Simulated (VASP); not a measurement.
# MnO₂: convergence, DFT+U run

MnO₂, P-3m1 (no. 164), 6 atoms in the cell. PBE, DFT+U; PAW potentials Mn_pv, O (PBE set). VASP 6.6.1.

Wanted: pressure within 0.5 GPa; gap within 0.02 eV; site moments within 0.02 μB; forces within 0.01 eV/Å.

U: 6 eV on Mn d; Moments started: antiparallel; LDAUTYPE: 2.

POSCAR:
```
MnO2
1.0
   -2.8565781804      0.0000000000      0.0000000000
    0.0000000000      0.0000000000     -4.6013740589
    0.0000000000     -4.9477385444      0.0000000000
Mn O
2 4
Direct
    0.5000000000      0.5000000000      0.5000000000
    0.0000000000      0.5000000000      0.0000000000
    0.5000000000      0.2937074300      0.1666666667
    0.0000000000      0.2937074300      0.6666666667
    0.0000000000      0.7062925700      0.3333333334
    0.5000000000      0.7062925700      0.8333333334
```

The series start from LMAXMIX: 4; Density mixing: linear for magnets; Electronic algorithm: Normal; k-point spacing (1/Å): 0.35; Cutoff (eV): 430; Precision mode: Accurate. Each series keeps the choices made before it, and each single choice may use up half of a tolerance.

## LMAXMIX

| LMAXMIX | Pressure (GPa) | Gap (eV) | Site moments, largest deviation (μB) | Forces, largest deviation (eV/Å) | SCF iterations | Time (s) |
|---|---|---|---|---|---|---|
| 4 | 10.30 | 1.944 | 0.000 | 0.000 | 19 | 29 |
| 2 | 10.33 | 1.944 | 0.001 | 0.000 | 19 | 26 |

Chosen: 4; no other choice that stays within half of the tolerance saves 30 % of the time.

## Density mixing

| Density mixing | Pressure (GPa) | Gap (eV) | Site moments, largest deviation (μB) | Forces, largest deviation (eV/Å) | SCF iterations |
|---|---|---|---|---|---|
| linear for magnets | 10.30 | 1.944 | 0.000 | 0.000 | 19 |
| default | 10.41 | 1.943 | 0.001 | 0.000 | 17 |
| AMIX 0.2, AMIX_MAG 0.8 | 10.28 | 1.944 | 0.000 | 0.000 | 19 |

Chosen: linear for magnets.

## Electronic algorithm

| Electronic algorithm | Pressure (GPa) | Gap (eV) | Site moments, largest deviation (μB) | Forces, largest deviation (eV/Å) | SCF iterations |
|---|---|---|---|---|---|
| Normal | 10.30 | 1.944 | 0.000 | 0.000 | 19 |
| Fast | 10.29 | 1.943 | 0.001 | 0.000 | 17 |
| All | 10.34 | 1.944 | 0.000 | 0.000 | 25 |
| Damped | 10.35 | 1.943 | 0.001 | 0.001 | 33 |

Chosen: Normal.

## k-point spacing (1/Å)

| k-point spacing (1/Å) | Pressure (GPa) | Gap (eV) | Site moments, largest deviation (μB) | Forces, largest deviation (eV/Å) | SCF iterations |
|---|---|---|---|---|---|
| 0.6 | 10.56 | 2.006 | 0.001 | 0.003 | 17 |
| 0.45 | 10.32 | 2.093 | 0.001 | 0.005 | 19 |
| 0.35 | 10.30 | 1.944 | 0.000 | 0.000 | 19 |
| 0.27 | 10.31 | 2.001 | 0.000 | 0.000 | 19 |
| 0.2 (reference) | 10.30 | 1.942 | 0.000 | 0.000 | 19 |

Chosen: 0.2; the next looser run is off by more than half of the tolerance, so convergence isn't shown beyond this value.

## Cutoff (eV)

| Cutoff (eV) | Pressure (GPa) | Gap (eV) | Site moments, largest deviation (μB) | Forces, largest deviation (eV/Å) | SCF iterations |
|---|---|---|---|---|---|
| 300 | -32.82 | 2.042 | 0.014 | 0.070 | 19 |
| 360 | -2.12 | 1.946 | 0.005 | 0.057 | 19 |
| 430 | 10.30 | 1.942 | 0.001 | 0.007 | 19 |
| 520 | 13.41 | 1.941 | 0.000 | 0.011 | 19 |
| 700 (reference) | 13.11 | 1.943 | 0.000 | 0.000 | 19 |

Chosen: 700; the next looser run is off by more than half of the tolerance, so convergence isn't shown beyond this value.

## Precision mode

| Precision mode | Pressure (GPa) | Gap (eV) | Site moments, largest deviation (μB) | Forces, largest deviation (eV/Å) | SCF iterations |
|---|---|---|---|---|---|
| Accurate | 13.11 | 1.943 | 0.000 | 0.000 | 19 |
| Normal | 13.12 | 1.943 | 0.000 | 0.001 | 19 |

Chosen: Normal; it ran faster than the first row here, though the host's load varied.

## All choices together

| Input | Pressure (GPa) | Gap (eV) | Site moments, largest deviation (μB) | Forces, largest deviation (eV/Å) |
|---|---|---|---|---|
| U tags alone: default cutoff, precision, mixing, smearing and parallel starting moments (naive) | 8.37 | 1.499 | 6.600 | 0.048 |
| chosen settings | 13.12 | 1.943 | 0.000 | 0.001 |
| reference settings throughout | 13.11 | 1.943 | 0.000 | 0.000 |

The chosen settings stay within the tolerance of the reference run, but the reference itself isn't shown to be converged in: k-point spacing (1/Å), Cutoff (eV).

Values of the reference run: Site moments: 3.218, -3.218, 0.045, -0.045, -0.045, 0.045 μB.

## The input

INCAR:
```
ALGO = Normal
AMIX = 0.2
AMIX_MAG = 0.8
BMIX = 1E-4
BMIX_MAG = 1E-4
EDIFF = 1E-6
ENCUT = 700
GGA = PE
ISIF = 2
ISMEAR = 0
ISPIN = 2
LASPH = True
LCHARG = False
LDAU = True
LDAUJ = 0 0
LDAUL = 2 -1
LDAUPRINT = 1
LDAUTYPE = 2
LDAUU = 6 0
LMAXMIX = 4
LORBIT = 11
LREAL = False
LWAVE = False
MAGMOM = 5 -5 0 0 0 0
NELM = 200
PREC = Normal
SIGMA = 0.05
```

KPOINTS:
```
Automatic mesh
0
Gamma
  11 7 7
  0 0 0
```

Commands:
```
cat potpaw_PBE.64/Mn_pv/POTCAR potpaw_PBE.64/O/POTCAR > POTCAR
mpirun -np 4 vasp_std > vasp.out
```

Limits: The series keep one set of starting moments.

The chosen input took VASP 6.6.1 81 s on 4 cores (Intel Xeon 6975P-C (Granite Rapids)), a shared host.

## An input that fails: wrong count of Hubbard values

VASP's message: Error reading item LDAUU from file INCAR. Error code was IERR= 5.

Changes against the starting input:
```
- NELM = 200
- LDAUL = 2 -1
- LDAUU = 6 0
+ NELM = 60
+ LDAUL = 2 2 2 2 2
+ LDAUU = 4
```
